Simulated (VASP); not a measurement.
# InNi3N (Pm-3m) in VASP: notebook

The runs below take InNi3N through single point, with PBEsol+U.

All numbers are computed with VASP 6.6.1; they aren't measurements. Logs are shortened: lines on timing, memory, paths and dates and some standing lists are left out, and cuts for length are marked.

**1. The cell of the first run**

It takes space group Pm-3m (No. 221, cubic). The conventional cell has a = 3.840 Å, b = 3.840 Å, c = 3.840 Å, α = 90.00°, β = 90.00°, γ = 90.00°. In (site symmetry m-3m) has 12 Ni at 2.72 Å and 8 N at 3.33 Å within 3.6 Å. Within 2.5 Å of Ni (site symmetry 4/mmm) lie 2 N at 1.92 Å. N (site symmetry m-3m) has 6 Ni at 1.92 Å within 2.5 Å.

**2. Single point, PBEsol+U, collinear spin, ferromagnetic start**

Input file INCAR:

```
SYSTEM = InNi3N
  ALGO = Normal
  EDIFF = 1E-6
  ENCUT = 520
  GGA = PS
  ISIF = 2
  ISMEAR = -1
  ISPIN = 2
  LASPH = .TRUE.
  LCHARG = .TRUE.
  LDAU = .TRUE.
  LDAUJ = 0 0 0
  LDAUL = -1 2 -1
  LDAUPRINT = 1
  LDAUTYPE = 2
  LDAUU = 0 4.5 0
  LELF = .TRUE.
  LMAXMIX = 4
  LORBIT = 11
  LREAL = .FALSE.
  LVHAR = .TRUE.
  LWAVE = .FALSE.
  MAGMOM = 0 2 2 2 0
  NBANDS = 36
  NELM = 150
  PREC = Accurate
  SIGMA = 0.1
```

Input file KPOINTS:

```
k-points
0
G
  6 6 6
  0 0 0
```

Input file POSCAR:

```
InNi3N
1.0
    3.8398560000      0.0000000000      0.0000000000
    0.0000000000      3.8398560000      0.0000000000
    0.0000000000      0.0000000000      3.8398560000
In Ni N
1 3 1
Direct
    0.0000000000      0.0000000000      0.0000000000
    0.5000000000      0.5000000000      0.0000000000
    0.5000000000      0.0000000000      0.5000000000
    0.0000000000      0.5000000000      0.5000000000
    0.5000000000      0.5000000000      0.5000000000
```

Potentials or basis: VASP PAW PBE potentials, release 64 (In_d, Ni, N).

Launch:

```sh
cat potpaw_PBE.64/In_d/POTCAR potpaw_PBE.64/Ni/POTCAR potpaw_PBE.64/N/POTCAR > POTCAR
mpirun -np 1 vasp_std > vasp.out
```

OUTCAR:

```text
SYSTEM = InNi3N
   EDIFF = 1E-6
   ENCUT = 520
   GGA = PS
   ISIF = 2
   ISMEAR = -1
   ISPIN = 2
   LASPH = .TRUE.
   LORBIT = 11
   LREAL = .FALSE.
   NELM = 150
   PREC = Accurate

 ion  position               nearest neighbor table
   1  0.000  0.000  0.000-   2 2.72   3 2.72   4 2.72   3 2.72   4 2.72   2 2.72   4 2.72   4 2.72
                             2 2.72   3 2.72   3 2.72   2 2.72
   2  0.500  0.500  0.000-   5 1.92   5 1.92   4 2.72   1 2.72   3 2.72   4 2.72   3 2.72   1 2.72
                             3 2.72   3 2.72   1 2.72   4 2.72   4 2.72   1 2.72
   3  0.500  0.000  0.500-   5 1.92   5 1.92   4 2.72   1 2.72   1 2.72   2 2.72   2 2.72   4 2.72
                             2 2.72   2 2.72   1 2.72   4 2.72   1 2.72   4 2.72
   4  0.000  0.500  0.500-   5 1.92   5 1.92   3 2.72   1 2.72   1 2.72   2 2.72   1 2.72   3 2.72
                             1 2.72   2 2.72   3 2.72   2 2.72   2 2.72   3 2.72
   5  0.500  0.500  0.500-   2 1.92   3 1.92   4 1.92   2 1.92   3 1.92   4 1.92

  LATTYP: Found a simple cubic cell.
 ALAT       =     3.8398560000

  Lattice vectors:

 A1 = (   3.8398560000,   0.0000000000,   0.0000000000)
 A2 = (   0.0000000000,   3.8398560000,   0.0000000000)
 A3 = (   0.0000000000,   0.0000000000,   3.8398560000)

Analysis of symmetry for initial positions (statically):
=====================================================================
 Subroutine PRICEL returns:
 Original cell was already a primitive cell.

 Routine SETGRP: Setting up the symmetry group for a
 simple cubic supercell.

 Subroutine GETGRP returns: Found 48 space group operations
 (whereof 48 operations were pure point group operations)
 out of a pool of 48 trial point group operations.

The static configuration has the point symmetry O_h .

Analysis of symmetry for dynamics (positions and initial velocities):
=====================================================================
 Subroutine PRICEL returns:
 Original cell was already a primitive cell.

 Routine SETGRP: Setting up the symmetry group for a
 simple cubic supercell.

 Subroutine GETGRP returns: Found 48 space group operations
 (whereof 48 operations were pure point group operations)
 out of a pool of 48 trial point group operations.

The dynamic configuration has the point symmetry O_h .

Analysis of structural, dynamic, and magnetic symmetry:
=====================================================================
 Subroutine PRICEL returns:
 Original cell was already a primitive cell.

 Routine SETGRP: Setting up the symmetry group for a
 simple cubic supercell.

 Subroutine GETGRP returns: Found 48 space group operations
 (whereof 48 operations were pure point group operations)
 out of a pool of 48 trial point group operations.

The overall configuration has the point symmetry O_h .

 Subroutine INISYM returns: Found 48 space group operations
 (whereof 48 operations are pure point group operations),
 and found     1 'primitive' translations

----------------------------------------------------------------------------------------

                                     Primitive cell

  volume of cell :      56.6167

  direct lattice vectors                    reciprocal lattice vectors
     3.839856000  0.000000000  0.000000000     0.260426433  0.000000000  0.000000000
     0.000000000  3.839856000  0.000000000     0.000000000  0.260426433  0.000000000
     0.000000000  0.000000000  3.839856000     0.000000000  0.000000000  0.260426433

  length of vectors
     3.839856000  3.839856000  3.839856000     0.260426433  0.260426433  0.260426433

  position of ions in fractional coordinates (direct lattice)
     0.000000000  0.000000000  0.000000000
     0.500000000  0.500000000  0.000000000
     0.500000000  0.000000000  0.500000000
     0.000000000  0.500000000  0.500000000
     0.500000000  0.500000000  0.500000000

[... 86 lines left out ...]
   NUPDOWN=      -1.0000    fix difference up-down
   EMIN   =  10.00;   EMAX   =-10.00  energy-range for DOS
   EFERMI =   0.00;   METHOD = LEGACY
   ISMEAR =    -1;   SIGMA  =   0.10  broadening in eV -4-tet -1-fermi 0-gaus
   EFERMI_NEDOS =   21; number of points for ismear=-14 and -15
   IALGO  =     38    algorithm
   IMIX   =      4    mixing-type and parameters
     AMIX     =   0.40;   BMIX     =  1.00
     AMIX_MAG =   1.60;   BMIX_MAG =  1.00
  volume/ion in A,a.u.               =      11.32        76.41
  Fermi-wavevector in a.u.,A,eV,Ry     =   1.549436  2.928009 32.664212  2.400752
  Thomas-Fermi vector in A             =   2.654243
   LORBIT       =     11    0 simple, 1 ext, 2 COOP (PROOUT), +10 PAW based schemes
 LDA+U is selected, type is set to LDAUTYPE =  2
   angular momentum for each species LDAUL =    -1    2   -1
   U (eV)           for each species LDAUU =   0.0  4.5  0.0
   J (eV)           for each species LDAUJ =   0.0  0.0  0.0
   GGA     = PS    functional components
   LHFCALC =     F    Hartree Fock is set to
   AEXX    =    0.0000 exact exchange contribution
   IVDW    =     0    specifies the selected vdW correction
   LEPSILON=     F    determine dielectric tensor
   LRPA    =     F    only Hartree local field effects (RPA)
 spin polarized calculation
  energy-cutoff  :      520.00
  volume of cell :       56.62
 maximum number of plane-waves:      1568
 NGX is ok and might be reduce to    30
   NGX = 15   NGY = 15   NGZ = 15

 number of electron      48.0000021 magnetization       0.0004845

atom =   2  type =  2  l = 2

 onsite density matrix

spin component  1
[... 83 lines left out ...]
  o =  0.7075  v =  0.0000 -0.0000  0.5000  0.0000 -0.8660  0.0000  0.0000  0.0000  0.0000  0.0000      0.0000  0.0000  0.0000  0.0000  0.0000  0.0000  0.0000  0.0000  0.0000  0.0000
  o =  0.7075  v =  0.0000  0.0000  0.0000  0.0000  0.0000  0.0000  0.0000  0.5000  0.0000 -0.8660      0.0000  0.0000  0.0000  0.0000  0.0000  0.0000  0.0000  0.0000  0.0000  0.0000
  o =  0.8827  v =  0.0000 -1.0000  0.0000  0.0000  0.0000  0.0000  0.0000  0.0000  0.0000  0.0000      0.0000  0.0000  0.0000  0.0000  0.0000  0.0000  0.0000  0.0000  0.0000  0.0000
  o =  0.8827  v =  0.0000  0.0000  0.0000  0.0000  0.0000  0.0000 -1.0000  0.0000 -0.0000  0.0000      0.0000  0.0000  0.0000  0.0000  0.0000  0.0000  0.0000  0.0000  0.0000  0.0000
  o =  0.9205  v =  0.0000  0.0000  0.8660  0.0000  0.5000  0.0000  0.0000  0.0000  0.0000  0.0000      0.0000  0.0000  0.0000  0.0000  0.0000  0.0000  0.0000  0.0000  0.0000  0.0000
  o =  0.9205  v =  0.0000  0.0000  0.0000  0.0000  0.0000  0.0000  0.0000  0.8660 -0.0000  0.5000      0.0000  0.0000  0.0000  0.0000  0.0000  0.0000  0.0000  0.0000  0.0000  0.0000
  o =  0.9296  v =  1.0000  0.0000  0.0000  0.0000  0.0000  0.0000  0.0000  0.0000  0.0000  0.0000      0.0000  0.0000  0.0000  0.0000  0.0000  0.0000  0.0000  0.0000  0.0000  0.0000
  o =  0.9296  v =  0.0000 -0.0000  0.0000 -1.0000  0.0000  0.0000  0.0000  0.0000  0.0000  0.0000      0.0000  0.0000  0.0000  0.0000  0.0000  0.0000  0.0000  0.0000  0.0000  0.0000
  o =  0.9296  v =  0.0000  0.0000  0.0000  0.0000  0.0000  1.0000  0.0000  0.0000  0.0000  0.0000      0.0000  0.0000  0.0000  0.0000  0.0000  0.0000  0.0000  0.0000  0.0000  0.0000
  o =  0.9296  v =  0.0000  0.0000  0.0000  0.0000  0.0000  0.0000  0.0000 -0.0000 -1.0000 -0.0000      0.0000  0.0000  0.0000  0.0000  0.0000  0.0000  0.0000  0.0000  0.0000  0.0000

 number of electron      48.0000021 magnetization      -0.0002531

 Free energy of the ion-electron system (eV)
  ---------------------------------------------------
  ext. energy  EPLUGINS =         0.00000000
  ---------------------------------------------------
  free energy    TOTEN  =       -23.34710642 eV

  energy without entropy =      -23.28698433  energy(sigma->0) =      -23.31704538

 E-fermi :   9.7427     XC(G=0): -13.0025

 val. band max:        9.6648087590   @ k =   0.5000   0.3333   0.0000
 cond. band min:       9.7561388055   @ k =   0.5000   0.3333   0.1667
 fundamental gap:      0.0913300465
 Fermi energy:         9.7426887378

 spin component 1

 k-point     1 :       0.0000    0.0000    0.0000
  band No.  band energies     occupation
      1      -6.7830      1.00000
      2      -4.8239      1.00000
      3      -4.8239      1.00000
      4      -4.7317      1.00000
      5      -4.7317      1.00000
      6      -4.7317      1.00000
[... 769 lines left out ...]
     35      26.4287      0.00000
     36      27.2083      0.00000
 Fermi energy:         9.7426887378

 spin component 2

 k-point     1 :       0.0000    0.0000    0.0000
  band No.  band energies     occupation
      1      -6.7831      1.00000
      2      -4.8239      1.00000
      3      -4.8239      1.00000
      4      -4.7317      1.00000
      5      -4.7317      1.00000
      6      -4.7317      1.00000
[... 769 lines left out ...]
     35      26.4288      0.00000
     36      27.2481      0.00000

------------------------ aborting loop because EDIFF is reached ----------------------------------------

  FORCE on cell =-STRESS in cart. coord.  units (eV):
  Direction    XX          YY          ZZ          XY          YZ          ZX
  --------------------------------------------------------------------------------------
  -------------------------------------------------------------------------------------
  Total       -4.2117862     -4.2117862     -4.2117862     -0.0000000     -0.0000000      0.0000000
  in kB     -119.1878763   -119.1878763   -119.1878763     -0.0000000     -0.0000000      0.0000000
  external PRESSURE =    -119.1878763 kB  Pullay stress =       0.0000000 kB

 VOLUME and BASIS-vectors are now :
 -----------------------------------------------------------------------------
  energy-cutoff  :      520.00
  volume of cell :       56.62
      direct lattice vectors                 reciprocal lattice vectors
     3.839856000  0.000000000  0.000000000     0.260426433  0.000000000  0.000000000
     0.000000000  3.839856000  0.000000000     0.000000000  0.260426433  0.000000000
     0.000000000  0.000000000  3.839856000     0.000000000  0.000000000  0.260426433

 POSITION                                       TOTAL-FORCE (eV/Angst)
 -----------------------------------------------------------------------------------
      0.00000      0.00000      0.00000         0.000000      0.000000      0.000000
      1.91993      1.91993      0.00000         0.000000      0.000000      0.000000
      1.91993      0.00000      1.91993         0.000000      0.000000      0.000000
      0.00000      1.91993      1.91993         0.000000      0.000000      0.000000
      1.91993      1.91993      1.91993         0.000000      0.000000      0.000000
 -----------------------------------------------------------------------------------
    total drift:                                0.000000      0.000000     -0.000000

  FREE ENERGIE OF THE ION-ELECTRON SYSTEM (eV)
  ---------------------------------------------------
  free  energy   TOTEN  =       -23.3471064187 eV

  energy  without entropy=      -23.2869843325  energy(sigma->0) =      -23.31704538

 total charge

# of ion       s       p       d       tot
------------------------------------------
    1        0.828   0.780   9.896  11.504
    2        0.396   0.506   8.702   9.604
    3        0.396   0.506   8.702   9.604
    4        0.396   0.506   8.702   9.604
    5        1.215   2.434   0.000   3.648
--------------------------------------------------
tot          3.231   4.731  36.003  43.965

 magnetization (x)

# of ion       s       p       d       tot
------------------------------------------
    1       -0.000   0.000   0.000   0.000
    2       -0.000   0.000  -0.000  -0.000
    3       -0.000   0.000  -0.000  -0.000
    4       -0.000   0.000  -0.000  -0.000
    5       -0.000  -0.000   0.000  -0.000
--------------------------------------------------
tot         -0.000  -0.000  -0.000  -0.000
```

It took 1.7 min on 1 thread of Oxide Virtual Turin-like, shared host; peak memory 0.19 GiB.

Results:

* Free energy: -23.3471 eV
* Pressure: -11.9 GPa
* Band gap on the k mesh: zero (filled and empty bands overlap)
* Net moment: 0.00 μB per cell
* Valence electrons inside the program's atomic spheres: In 11.50; Ni 9.60; N 3.65

Levels at points of the mesh, in eV from the Fermi level:
Spin up:
```
           k point  band 21  band 22  band 23  band 24  band 25  band 26  band 27  band 28
(0.00, 0.00, 0.00)    -1.44    -1.44    -1.44    -1.21     1.24     2.93     2.93     2.93
(0.50, 0.00, 0.00)    -1.48    -1.44    -0.99    -0.99     1.50     1.90     4.16     4.16
(0.50, 0.50, 0.00)    -1.46    -1.11    -0.87    -0.87    -0.22     3.68     3.68     3.79
(0.50, 0.50, 0.50)    -1.64    -1.41    -1.41    -1.41     0.69     0.69     0.69     1.34
```
Spin down:
```csv
k point,band 21,band 22,band 23,band 24,band 25,band 26,band 27,band 28
"(0.00, 0.00, 0.00)",-1.44,-1.44,-1.44,-1.22,1.24,2.93,2.93,2.93
"(0.50, 0.00, 0.00)",-1.48,-1.44,-0.99,-0.99,1.50,1.90,4.16,4.16
"(0.50, 0.50, 0.00)",-1.46,-1.11,-0.87,-0.87,-0.22,3.68,3.68,3.79
"(0.50, 0.50, 0.50)",-1.64,-1.41,-1.41,-1.41,0.69,0.69,0.69,1.34
```

Eigenvalues of the final occupation matrices:
```
    site  spin  trace               eigenvalues
site 2 d     1   4.37  0.71 0.88 0.92 0.93 0.93
site 2 d     2   4.37  0.71 0.88 0.92 0.93 0.93
site 3 d     1   4.37  0.71 0.88 0.92 0.93 0.93
site 3 d     2   4.37  0.71 0.88 0.92 0.93 0.93
site 4 d     1   4.37  0.71 0.88 0.92 0.93 0.93
site 4 d     2   4.37  0.71 0.88 0.92 0.93 0.93
```

Caveat: the cell stands under tension; the moments typed at the start vanished in this run; the PAW data sets were made with another functional, which shifts forces and pressure a little; spin-orbit coupling is left out, which moves the levels of the heavy elements.

**3. Single point, PBEsol+U, collinear spin, ferromagnetic start**

Input file INCAR:

```
SYSTEM = InNi3N
  PREC = Accurate
  ENCUT = 520
  EDIFF = 1E-6
  ISMEAR = -1
  SIGMA = 0.1
  LREAL = .FALSE.
  LASPH = .TRUE.
  NELM = 150
  ALGO = Normal
  ISIF = 2
  LWAVE = .FALSE.
  LCHARG = .TRUE.
  ISPIN = 2
  MAGMOM = 0 2 2 2 0
  LORBIT = 11
  LMAXMIX = 4
  LDAU = .TRUE.
  LDAUTYPE = 2
  LDAUL = -1 2 -1
  LDAUU = 0 6 0
  LDAUJ = 0 0 0
  LDAUPRINT = 1
  GGA = PS
  LELF = .TRUE.
  LVHAR = .TRUE.
  NBANDS = 36
```

Input file KPOINTS:

```
regular mesh
0
G
  6 6 6
  0 0 0
```

POSCAR is that of step 2.

Potentials or basis: VASP PAW PBE potentials, release 64 (In_d, Ni, N).

Launch:

```sh
cat potpaw_PBE.64/In_d/POTCAR potpaw_PBE.64/Ni/POTCAR potpaw_PBE.64/N/POTCAR > POTCAR
mpirun -np 1 vasp_std > vasp.out
```

Run time: 89 s. Hardware: 1 thread of Oxide Virtual Turin-like, shared host; peak memory 0.19 GiB.

The run converged. Its results:

```
Free energy                                           : -21.1060 eV
Pressure                                              : -14.9 GPa
Band gap on the k mesh                                : zero (filled and empty bands overlap)
Net moment                                            : 0.00 μB per cell
Valence electrons inside the program's atomic spheres : In 11.48; Ni 9.66; N 3.64
```

Levels at points of the mesh, in eV from the Fermi level:
Spin up:
```tsv
k point	band 21	band 22	band 23	band 24	band 25	band 26	band 27	band 28
(0.00, 0.00, 0.00)	-1.71	-1.44	-1.36	-1.36	1.40	3.14	3.14	3.14
(0.50, 0.00, 0.00)	-1.70	-1.36	-1.08	-1.08	1.66	2.08	4.25	4.25
(0.50, 0.50, 0.00)	-1.30	-1.21	-1.04	-1.04	-0.27	3.84	3.84	4.05
(0.50, 0.50, 0.50)	-1.82	-1.65	-1.65	-1.65	0.73	0.73	0.73	1.30
```
Spin down:
| k point | band 22 | band 23 | band 24 | band 25 | band 26 | band 27 |
| --- | --- | --- | --- | --- | --- | --- |
| (0.00, 0.00, 0.00) | -1.44 | -1.36 | -1.36 | 1.40 | 3.14 | 3.14 |
| (0.50, 0.00, 0.00) | -1.36 | -1.08 | -1.08 | 1.66 | 2.08 | 4.25 |
| (0.50, 0.50, 0.00) | -1.21 | -1.04 | -1.04 | -0.27 | 3.84 | 3.84 |
| (0.50, 0.50, 0.50) | -1.65 | -1.65 | -1.65 | 0.73 | 0.73 | 0.73 |

Eigenvalues of the final occupation matrices:
| site | spin | trace | eigenvalues |
| --- | --- | --- | --- |
| site 2 d | 1 | 4.41 | 0.70 0.89 0.93 0.94 0.94 |
| site 2 d | 2 | 4.41 | 0.70 0.89 0.93 0.94 0.94 |
| site 3 d | 1 | 4.41 | 0.70 0.89 0.93 0.94 0.94 |
| site 3 d | 2 | 4.41 | 0.70 0.89 0.93 0.94 0.94 |
| site 4 d | 1 | 4.41 | 0.70 0.89 0.93 0.94 0.94 |
| site 4 d | 2 | 4.41 | 0.70 0.89 0.93 0.94 0.94 |

Caveat: the cell stands under tension; the moments typed at the start vanished in this run; the PAW data sets were made with another functional, which shifts forces and pressure a little; spin-orbit coupling is left out, which moves the levels of the heavy elements. The state reached can hang on the start; a lower one may exist.

The gap in the log of VASP goes by the Fermi energy; the results here count the filled bands.